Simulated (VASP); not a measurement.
# In4Te3: work function with PBE

In4Te3, a slab with vacuum:

```
In Te
1.0
     3.61000    0.00000    0.00000
     0.00000    3.61000    0.00000
     0.00000    0.00000   25.83000
In Te
4 3
Direct
  0.00000 0.00000 0.29036
  0.00000 0.00000 0.43012
  0.00000 0.00000 0.56988
  0.00000 0.00000 0.70964
  0.50000 0.50000 0.36024
  0.50000 0.50000 0.50000
  0.50000 0.50000 0.63976
```

| Quantity | Value |
| --- | --- |
| Program | VASP 6.6.1 |
| Task | work function |
| Functional | PBE |
| Potentials or basis | VASP PAW PBE potentials, release 64 (In_d, Te) |
| Cutoff | 520 eV |
| k mesh | 7 × 7 × 1 |
| Occupations | fermi-dirac, width 0.05 eV |
| Spin | no spin polarisation |
| Dipole correction | yes |
| Further INCAR settings | ALGO = Normal; EDIFF = 1e-07; EFIELD = 0.1 |

* Largest force: 0.805 eV/Å
* Band gap on the k mesh: none (metal or under the smearing width)
* Work function of the upper face: 3.70 eV
* Work function of the lower face: 4.49 eV

Forces on the atoms (eV/Å):
```
In   0.000  0.000 -0.805
In   0.000  0.000  0.055
In   0.000  0.000 -0.059
In   0.000  0.000  0.790
Te   0.000  0.000 -0.387
Te   0.000  0.000 -0.003
Te   0.000  0.000  0.410
```

Levels at points of the mesh, in eV from the Fermi level:
| k point | band 31 | band 32 | band 33 | band 34 | band 35 | band 36 | band 37 | band 38 | band 39 | band 40 |
| --- | --- | --- | --- | --- | --- | --- | --- | --- | --- | --- |
| (0.00, 0.00, 0.00) | -1.08 | -1.08 | -0.43 | -0.39 | -0.39 | 0.40 | 1.38 | 3.08 | 3.46 | 3.83 |

It took 5.8 min on 1 thread of Intel(R) Xeon(R) Platinum 8259CL CPU @ 2.50GHz (Skylake/Cascade Lake), on a shared host, peak memory 0.45 GiB.

The run has no spin-orbit coupling, so splittings on Te are missing.
